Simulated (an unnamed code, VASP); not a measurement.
# Cross-check of CuF2 (CuF2 monolayer) between VASP and the unnamed code, part 2 of 2

Wanted: the spread between two codes on one cell, functional and k mesh. The cell is taken from a series of runs on this material, whose earlier steps may have relaxed, scaled, displaced or heated it; both programs get it as it stands.

VASP 6.6.1 and the unnamed code.

So far: The structure; the unnamed code: single point, r2SCAN, DFT+U.

### Step 3. VASP: single point, r2SCAN, DFT+U

Level of this step: r2SCAN, DFT+U (Cu d 3.9 eV), spin-polarised from an antiferromagnetic start; plane waves and PAW (Cu, F) (VASP).

The same cell, functional, mesh and smearing now go to VASP, with its own data sets.

Lines of VASP's logs that name or quote its potential files are left out.

Input file INCAR:

```
SYSTEM = CuF2
PREC = Accurate
ENCUT = 580
EDIFF = 1E-06
NELM = 200
ISMEAR = -1
SIGMA = 0.03
LREAL = .FALSE.
ALGO = Normal
METAGGA = R2SCAN
LASPH = .TRUE.
NBANDS = 34
ISPIN = 2
MAGMOM = 0.8 -0.8 0.08 -0.08 -0 0
LDAU = .TRUE.
LDAUTYPE = 2
LDAUL = 2 -1
LDAUU = 3.9 0
LDAUJ = 0 0
LDAUPRINT = 1
LMAXMIX = 4
LORBIT = 11
LWAVE = .FALSE.
LCHARG = .FALSE.
ISIF = 2
GGA_COMPAT = .FALSE.
LMIXTAU = .TRUE.
KPAR = 2
```

Input file POSCAR:

```
CuF2
1.0
    3.9567658800      0.0000000000      0.0000000000
    0.0000000000      7.4655960000      0.0000000000
    0.0000000000      0.0000000000     15.0000000000
Cu F
2 4
Direct
    0.0000000000      0.0000000000      0.5000000000
    0.0000000000      0.5000000000      0.5000000000
    0.5000000000      0.0000000000      0.5000000000
    0.5000000000      0.5000000000      0.5000000000
    0.0000000000      0.2500000000      0.5000000000
    0.0000000000      0.7500000000      0.5000000000
```

Input file KPOINTS:

```
Automatic mesh
0
Gamma
7 4 1
0 0 0
```

PAW data sets: Cu and F (PBE family, release 64).

Command:

```bash
> mpirun -np 2 vasp_std
```

Numbers of over 12 decimals in the logs are rounded to 6 here.

Output:

```text
[banner, memory and clock lines left out]
running    2 mpi-ranks, on    1 nodes
 distrk:  each k-point on    1 cores,    2 groups
 distr:  one band on    1 cores,    1 groups

 POSCAR found type information on POSCAR CuF
 POSCAR found :  2 types and       6 ions
|                                                                             |
|               ----> ADVICE to this user running VASP <----                  |
|                                                                             |
|     You enforced a specific xc type in the INCAR file but a different       |
|     [... a line on the potential file left out ...]
|     I HOPE YOU KNOW WHAT YOU ARE DOING!                                     |
|                                                                             |

 LDA part: xc-table for (None), standard interpolation
 POSCAR, INCAR and KPOINTS ok, starting setup
 FFT: planning ... GRIDC
 FFT: planning ... GRID_SOFT
 FFT: planning ... GRID
 WAVECAR not read
 entering main loop
       N       E                     dE             d eps       ncg     rms          rms(c)
DAV:   1     0.549423150875E+03    0.54942E+03   -0.19885E+04  1632   0.129E+03
DAV:   2     0.625478250310E+02   -0.48688E+03   -0.43402E+03  2074   0.321E+02
DAV:   3    -0.528291958271E+02   -0.11538E+03   -0.11230E+03  2138   0.180E+02
DAV:   4    -0.587992169840E+02   -0.59700E+01   -0.59570E+01  2132   0.566E+01
DAV:   5    -0.589167788026E+02   -0.11756E+00   -0.11745E+00  2074   0.700E+00    0.152E+01
DAV:   6    -0.482079924244E+02    0.10709E+02   -0.34762E+01  2332   0.111E+02    0.543E+00
DAV:   7    -0.436109700504E+02    0.45970E+01   -0.54194E+00  2542   0.299E+01    0.409E+00
DAV:   8    -0.459078968603E+02   -0.22969E+01   -0.99939E-01  2394   0.273E+01    0.231E+00
DAV:   9    -0.427329538297E+02    0.31749E+01   -0.82223E-01  2384   0.179E+01    0.121E+00
DAV:  10    -0.430162228101E+02   -0.28327E+00   -0.28685E-01  2336   0.661E+00    0.452E-01
DAV:  11    -0.425965746263E+02    0.41965E+00   -0.80330E-02  2334   0.279E+00    0.199E-01
DAV:  12    -0.422907233118E+02    0.30585E+00   -0.65605E-02  2166   0.268E+00    0.137E-01
DAV:  13    -0.422028509800E+02    0.87872E-01   -0.95911E-03  2028   0.106E+00    0.988E-02
DAV:  14    -0.420118974089E+02    0.19095E+00   -0.96485E-02  1688   0.273E+00    0.128E-01
[...]
DAV:  28    -0.420023853769E+02   -0.12994E-02   -0.26170E-04  1632   0.141E-01    0.326E-03
DAV:  29    -0.420027257713E+02   -0.34039E-03   -0.45643E-05  1696   0.657E-02    0.267E-03
DAV:  30    -0.420028699784E+02   -0.14421E-03   -0.20538E-05  1712   0.462E-02    0.251E-03
DAV:  31    -0.420028609888E+02    0.89896E-05   -0.98907E-06  1552   0.328E-02    0.814E-04
DAV:  32    -0.420028820977E+02   -0.21109E-04   -0.77674E-06  1528   0.299E-02    0.477E-04
DAV:  33    -0.420028974880E+02   -0.15390E-04   -0.10456E-05  1616   0.338E-02    0.391E-04
DAV:  34    -0.420029039059E+02   -0.64179E-05   -0.42837E-06  1520   0.224E-02    0.342E-04
DAV:  35    -0.420029045289E+02   -0.62297E-06   -0.34277E-06  1520   0.199E-02
   1 F= -.42002905E+02 E0= -.42002905E+02  d E =-.730067E-11  mag=    -0.0000
```

Parts of OUTCAR (step 3):

```text
ion  position               nearest neighbor table
   1  0.000  0.000  0.500-   5 1.87   6 1.87   3 1.98   3 1.98
   2  0.000  0.500  0.500-   5 1.87   6 1.87   4 1.98   4 1.98
   3  0.500  0.000  0.500-   1 1.98   1 1.98
   4  0.500  0.500  0.500-   2 1.98   2 1.98
   5  0.000  0.250  0.500-   1 1.87   2 1.87
   6  0.000  0.750  0.500-   1 1.87   2 1.87

  LATTYP: Found a simple orthorhombic cell.
 ALAT       =     3.9567658800
 B/A-ratio  =     1.8867924528
 C/A-ratio  =     3.7909748656

 Subroutine GETGRP returns: Found  8 space group operations
 (whereof  8 operations were pure point group operations)

The static configuration has the point symmetry D_2h.

 Found     12 irreducible k-points:

   k-points           NKPTS =     12   k-points in BZ     NKDIM =     12   number of bands    NBANDS=     34

   dimension x,y,z NGX =    32 NGY =   60 NGZ =  120
   dimension x,y,z NGXF=    64 NGYF=  120 NGZF=  240

   ENCUT  =  580.0 eV  42.63 Ry    6.53 a.u.   7.77 14.66 29.46*2*pi/ulx,y,z

   NELECT =      50.0000    total number of electrons

 k-points in reciprocal lattice and weights: Automatic mesh
   0.00000000  0.00000000  0.00000000       0.036
   0.14285714  0.00000000  0.00000000       0.071
   0.28571429  0.00000000  0.00000000       0.071
   0.42857143  0.00000000  0.00000000       0.071
   0.00000000  0.25000000  0.00000000       0.071
   0.14285714  0.25000000  0.00000000       0.143
   0.28571429  0.25000000  0.00000000       0.143
   0.42857143  0.25000000  0.00000000       0.143
   0.00000000  0.50000000  0.00000000       0.036
   0.14285714  0.50000000  0.00000000       0.071
   0.28571429  0.50000000  0.00000000       0.071
   0.42857143  0.50000000  0.00000000       0.071

atom =   1  type =  1  l = 2

 onsite density matrix

spin component  1

  0.9863  0.0000 -0.0000  0.0000  0.0000
  0.0000  0.9814 -0.0000  0.0000 -0.0000
 -0.0000 -0.0000  0.9691 -0.0000  0.0015
  0.0000  0.0000 -0.0000  0.9785  0.0000
  0.0000 -0.0000  0.0015  0.0000  1.0214

spin component  2

  0.9861 -0.0000  0.0000 -0.0000 -0.0000
 -0.0000  0.9801  0.0000  0.0000  0.0000
  0.0000  0.0000  0.9600  0.0000 -0.0368
 -0.0000  0.0000  0.0000  0.9772  0.0000
 -0.0000  0.0000 -0.0368  0.0000  0.1990

 occupancies and eigenvectors

  o =  0.1973  v =  0.0000  0.0000  0.0000  0.0000  0.0000  0.0000  0.0000 -0.0482  0.0000 -0.9988      0.0000  0.0000  0.0000  0.0000  0.0000  0.0000  0.0000  0.0000  0.0000  0.0000
  o =  0.9618  v =  0.0000  0.0000  0.0000  0.0000  0.0000  0.0000 -0.0000 -0.9988 -0.0000  0.0482      0.0000  0.0000  0.0000  0.0000  0.0000  0.0000  0.0000  0.0000  0.0000  0.0000
  o =  0.9690  v =  0.0000 -0.0000  0.9996  0.0000 -0.0287  0.0000  0.0000  0.0000  0.0000  0.0000      0.0000  0.0000  0.0000  0.0000  0.0000  0.0000  0.0000  0.0000  0.0000  0.0000
  o =  0.9772  v =  0.0000  0.0000  0.0000  0.0000  0.0000  0.0000 -0.0000  0.0000 -1.0000  0.0000      0.0000  0.0000  0.0000  0.0000  0.0000  0.0000  0.0000  0.0000  0.0000  0.0000
  o =  0.9785  v =  0.0000 -0.0000 -0.0000 -1.0000  0.0000  0.0000  0.0000  0.0000  0.0000  0.0000      0.0000  0.0000  0.0000  0.0000  0.0000  0.0000  0.0000  0.0000  0.0000  0.0000
  o =  0.9801  v =  0.0000  0.0000  0.0000  0.0000  0.0000  0.0000  1.0000 -0.0000 -0.0000  0.0000      0.0000  0.0000  0.0000  0.0000  0.0000  0.0000  0.0000  0.0000  0.0000  0.0000
  o =  0.9814  v =  0.0000 -1.0000 -0.0000  0.0000 -0.0000  0.0000  0.0000  0.0000  0.0000  0.0000      0.0000  0.0000  0.0000  0.0000  0.0000  0.0000  0.0000  0.0000  0.0000  0.0000
  o =  0.9861  v =  0.0000  0.0000  0.0000  0.0000  0.0000  1.0000  0.0000  0.0000  0.0000  0.0000      0.0000  0.0000  0.0000  0.0000  0.0000  0.0000  0.0000  0.0000  0.0000  0.0000
  o =  0.9863  v =  1.0000  0.0000  0.0000  0.0000  0.0000  0.0000  0.0000  0.0000  0.0000  0.0000      0.0000  0.0000  0.0000  0.0000  0.0000  0.0000  0.0000  0.0000  0.0000  0.0000
  o =  1.0215  v =  0.0000 -0.0000  0.0287 -0.0000  0.9996  0.0000  0.0000  0.0000  0.0000  0.0000      0.0000  0.0000  0.0000  0.0000  0.0000  0.0000  0.0000  0.0000  0.0000  0.0000

atom =   2  type =  1  l = 2

 onsite density matrix

spin component  1

  0.9861 -0.0000  0.0000  0.0000 -0.0000
 -0.0000  0.9801  0.0000 -0.0000  0.0000
  0.0000  0.0000  0.9600 -0.0000 -0.0368
  0.0000 -0.0000 -0.0000  0.9772 -0.0000
 -0.0000  0.0000 -0.0368 -0.0000  0.1990

spin component  2

  0.9863  0.0000  0.0000 -0.0000 -0.0000
  0.0000  0.9814 -0.0000 -0.0000 -0.0000
  0.0000 -0.0000  0.9691 -0.0000  0.0015
 -0.0000 -0.0000 -0.0000  0.9785  0.0000
 -0.0000 -0.0000  0.0015  0.0000  1.0214

 occupancies and eigenvectors

  o =  0.1973  v =  0.0000 -0.0000 -0.0482  0.0000 -0.9988  0.0000  0.0000  0.0000  0.0000  0.0000      0.0000  0.0000  0.0000  0.0000  0.0000  0.0000  0.0000  0.0000  0.0000  0.0000
  o =  0.9618  v =  0.0000 -0.0000  0.9988  0.0000 -0.0482  0.0000  0.0000  0.0000  0.0000  0.0000      0.0000  0.0000  0.0000  0.0000  0.0000  0.0000  0.0000  0.0000  0.0000  0.0000
  o =  0.9690  v =  0.0000  0.0000  0.0000  0.0000  0.0000  0.0000  0.0000  0.9996 -0.0000 -0.0287      0.0000  0.0000  0.0000  0.0000  0.0000  0.0000  0.0000  0.0000  0.0000  0.0000
  o =  0.9772  v =  0.0000  0.0000 -0.0000  1.0000 -0.0000  0.0000  0.0000  0.0000  0.0000  0.0000      0.0000  0.0000  0.0000  0.0000  0.0000  0.0000  0.0000  0.0000  0.0000  0.0000
  o =  0.9785  v =  0.0000  0.0000  0.0000  0.0000  0.0000  0.0000  0.0000  0.0000  1.0000  0.0000      0.0000  0.0000  0.0000  0.0000  0.0000  0.0000  0.0000  0.0000  0.0000  0.0000
  o =  0.9801  v =  0.0000 -1.0000 -0.0000  0.0000  0.0000  0.0000  0.0000  0.0000  0.0000  0.0000      0.0000  0.0000  0.0000  0.0000  0.0000  0.0000  0.0000  0.0000  0.0000  0.0000
  o =  0.9814  v =  0.0000  0.0000  0.0000  0.0000  0.0000  0.0000  1.0000 -0.0000 -0.0000 -0.0000      0.0000  0.0000  0.0000  0.0000  0.0000  0.0000  0.0000  0.0000  0.0000  0.0000
  o =  0.9861  v =  1.0000  0.0000  0.0000  0.0000  0.0000  0.0000  0.0000  0.0000  0.0000  0.0000      0.0000  0.0000  0.0000  0.0000  0.0000  0.0000  0.0000  0.0000  0.0000  0.0000
  o =  0.9863  v =  0.0000  0.0000  0.0000  0.0000  0.0000  1.0000  0.0000  0.0000  0.0000  0.0000      0.0000  0.0000  0.0000  0.0000  0.0000  0.0000  0.0000  0.0000  0.0000  0.0000
  o =  1.0215  v =  0.0000  0.0000  0.0000  0.0000  0.0000  0.0000 -0.0000 -0.0287  0.0000 -0.9996      0.0000  0.0000  0.0000  0.0000  0.0000  0.0000  0.0000  0.0000  0.0000  0.0000

 average (electrostatic) potential at core
       1 -82.0048       2 -82.0048       3 -87.0315       4 -87.0315       5 -87.7619
       6 -87.7619

 E-fermi :  -6.2077

 spin component 1
 k-point     1 :       0.0000    0.0000    0.0000
  band No.  band energies     occupation
    ...
     21      -7.7542      1.00000
     22      -7.7136      1.00000
     23      -7.5250      1.00000
     24      -7.4471      1.00000
     25      -7.3390      1.00000
     26      -3.8530      0.00000
     27      -1.1125      0.00000
     28       0.9201      0.00000
     29       1.3174      0.00000
     30       1.7277      0.00000
    ...

 k-point     2 :       0.1429    0.0000    0.0000
  band No.  band energies     occupation
    ...
     21      -7.7699      1.00000
     22      -7.5975      1.00000
     23      -7.4449      1.00000
     24      -7.4159      1.00000
     25      -7.3007      1.00000
     26      -3.5632      0.00000
     27      -0.7975      0.00000
     28       1.0716      0.00000
     29       1.5191      0.00000
     30       1.9011      0.00000
    ...

 k-point     3 :       0.2857    0.0000    0.0000
  band No.  band energies     occupation
    ...
     21      -7.5336      1.00000
     22      -7.4399      1.00000
     23      -7.3279      1.00000
     24      -7.2353      1.00000
     25      -7.1449      1.00000
     26      -3.0055      0.00000
     27       0.0445      0.00000
     28       1.5039      0.00000
     29       2.1169      0.00000
     30       2.4338      0.00000
    ...

 k-point     4 :       0.4286    0.0000    0.0000
  band No.  band energies     occupation
    ...
     21      -7.3635      1.00000
     22      -7.2801      1.00000
     23      -7.1689      1.00000
     24      -7.1198      1.00000
     25      -6.9496      1.00000
     26      -2.6225      0.00000
     27       1.0541      0.00000
     28       2.0770      0.00000
     29       2.6339      0.00000
     30       2.9730      0.00000
    ...

 k-point     5 :       0.0000    0.2500    0.0000
  band No.  band energies     occupation
    ...
     21      -7.7233      1.00000
     22      -7.6961      1.00000
     23      -7.5592      1.00000
     24      -7.5135      1.00000
     25      -7.4092      1.00000
     26      -3.8331      0.00000
     27      -0.8206      0.00000
     28       1.0126      0.00000
     29       1.0513      0.00000
     30       1.4931      0.00000
    ...

 k-point     6 :       0.1429    0.2500    0.0000
  band No.  band energies     occupation
    ...
     21      -7.7755      1.00000
     22      -7.5931      1.00000
     23      -7.4974      1.00000
     24      -7.4482      1.00000
     25      -7.3035      1.00000
     26      -3.5398      0.00000
     27      -0.5367      0.00000
     28       1.1974      0.00000
     29       1.1989      0.00000
     30       1.6937      0.00000
    ...

  Total       -9.0766491     -2.2702753     -0.1874985     -0.0000000      0.0000000      0.0000000
  in kB      -32.8201100     -8.2090522     -0.6779727     -0.0000000      0.0000000      0.0000000
  external PRESSURE =     -13.9023783 kB  Pullay stress =       0.0000000 kB

  energy-cutoff  :      580.00
  volume of cell :      443.09
      direct lattice vectors                 reciprocal lattice vectors
     3.956765880  0.000000000  0.000000000     0.252731658  0.000000000  0.000000000
     0.000000000  7.465596000  0.000000000     0.000000000  0.133947779  0.000000000
     0.000000000  0.000000000 15.000000000     0.000000000  0.000000000  0.066666667

 POSITION                                       TOTAL-FORCE (eV/Angst)
 -----------------------------------------------------------------------------------
      0.00000      0.00000      7.50000         0.000000     -0.000000     -0.000000
      0.00000      3.73280      7.50000         0.000000     -0.000000     -0.000000
      1.97838      0.00000      7.50000        -0.000000     -0.000000      0.000000
      1.97838      3.73280      7.50000        -0.000000      0.000000      0.000000
      0.00000      1.86640      7.50000        -0.000000     -0.000000      0.000000
      0.00000      5.59920      7.50000        -0.000000     -0.000000      0.000000
 -----------------------------------------------------------------------------------
    total drift:                                0.000000      0.000000     -0.000000

  FREE ENERGIE OF THE ION-ELECTRON SYSTEM (eV)
  ---------------------------------------------------
  free  energy   TOTEN  =       -42.0029045289 eV

  energy  without entropy=      -42.0029045289  energy(sigma->0) =      -42.00290453

 total charge
# of ion       s       p       d       tot
------------------------------------------
    1        0.289   0.312   9.022   9.623
    2        0.289   0.312   9.022   9.623
    3        1.729   4.370   0.000   6.099
    4        1.729   4.370   0.000   6.099
    5        1.730   4.402   0.000   6.131
    6        1.730   4.402   0.000   6.131
--------------------------------------------------
tot          7.494  18.168  18.044  43.706

 magnetization (x)
# of ion       s       p       d       tot
------------------------------------------
    1       -0.002  -0.000   0.835   0.833
    2        0.002   0.000  -0.835  -0.833
    3        0.005   0.067   0.000   0.071
    4       -0.005  -0.067   0.000  -0.071
    5        0.000   0.000   0.000   0.000
    6        0.000   0.000   0.000   0.000
--------------------------------------------------
tot          0.000   0.000   0.000   0.000

[... 1 further part left out ...]
```

### Step 4. Side by side

Known differences besides the potentials themselves: VASP starts from the moments at which the unnamed code ended; U acts on the PAW sphere in VASP and on atomic orbitals in the unnamed code, so only states and trends compare; VASP keeps PBE cores, the unnamed code makes them for the functional; the data sets hold 66 valence electrons in the unnamed code (on its default PAW (the set named soft_2) files) and 50 in VASP; the cutoff is 500 eV in the unnamed code and 580 eV in VASP; site moments are counted in spheres of each program's own size. Total energies have different zeros and are not compared.

Compared:

| quantity | unnamed code | VASP | difference |
| --- | --- | --- | --- |
| gap on the k mesh (eV) | 2.765 | 3.078 | -0.313 |
| moment on Cu1 (μB) | 0.80 | 0.83 | -0.03 |
| moment on Cu2 (μB) | -0.80 | -0.83 | +0.03 |
| moment on F3 (μB) | 0.08 | 0.07 | +0.01 |
| moment on F4 (μB) | -0.08 | -0.07 | -0.01 |

A gap on the mesh is an upper bound, since the band edges may lie between its points. Where the cell holds vacuum, a pressure given here is an average over it and none of the material.

### Step 5. What the set-up changes

Further runs change the set-up of one program: the unnamed code's method, potentials or start, or VASP's data sets, cutoff or form of LDA. The table gives the unnamed code less VASP for each quantity, since a change that brings one quantity closer may part another. Site moments also change with the sphere that a data set brings.

| run | gap on the k mesh (eV) | moment on Cu1 (μB) | moment on Cu2 (μB) | moment on F3 (μB) | moment on F4 (μB) |
| --- | --- | --- | --- | --- | --- |
| as above | -0.31 | -0.032 | 0.032 | 0.0070 | -0.0070 |
| VASP with the data sets Cu_sv_GW and F and a cutoff of 670 eV | -0.63 | -0.049 | 0.049 | 0.011 | -0.011 |

### Step 6. Outcome

* difference in gap on the k mesh (single point, r2SCAN, DFT+U): -0.31 eV

In words: The difference in gap on the k mesh is -0.31 eV (single point, r2SCAN, DFT+U). The data sets hold unlike numbers of valence electrons (66 in the unnamed code and 50 in VASP), so part of the differences may come from the potentials. Single point, r2SCAN, DFT+U, VASP with the data sets Cu_sv_GW and F and a cutoff of 670 eV: the difference in gap on the k mesh goes from -0.31 to -0.63 eV; the difference in moment on Cu1 goes from -0.032 to -0.049 μB; the difference in moment on Cu2 goes from 0.032 to 0.049 μB; the difference in moment on F3 goes from 0.0070 to 0.011 μB; the difference in moment on F4 goes from -0.0070 to -0.011 μB. How closely two codes agree says nothing of how well the functional describes the real material.

[Lines on the potential files, build, host, timing and source positions are cut from VASP's logs without a mark.]

[Logs are printed without paths, hosts, clocks, repeated set-up lines and the standing remarks that a program may print on its own settings, such as how far it seeks lower states.]

[Hosts, paths, dates, database ids (printed as entryN), source tags and the programs' standing remarks are cut or masked in the printed files.]

[VASP runs that did not converge can be left out without a line of their own.]
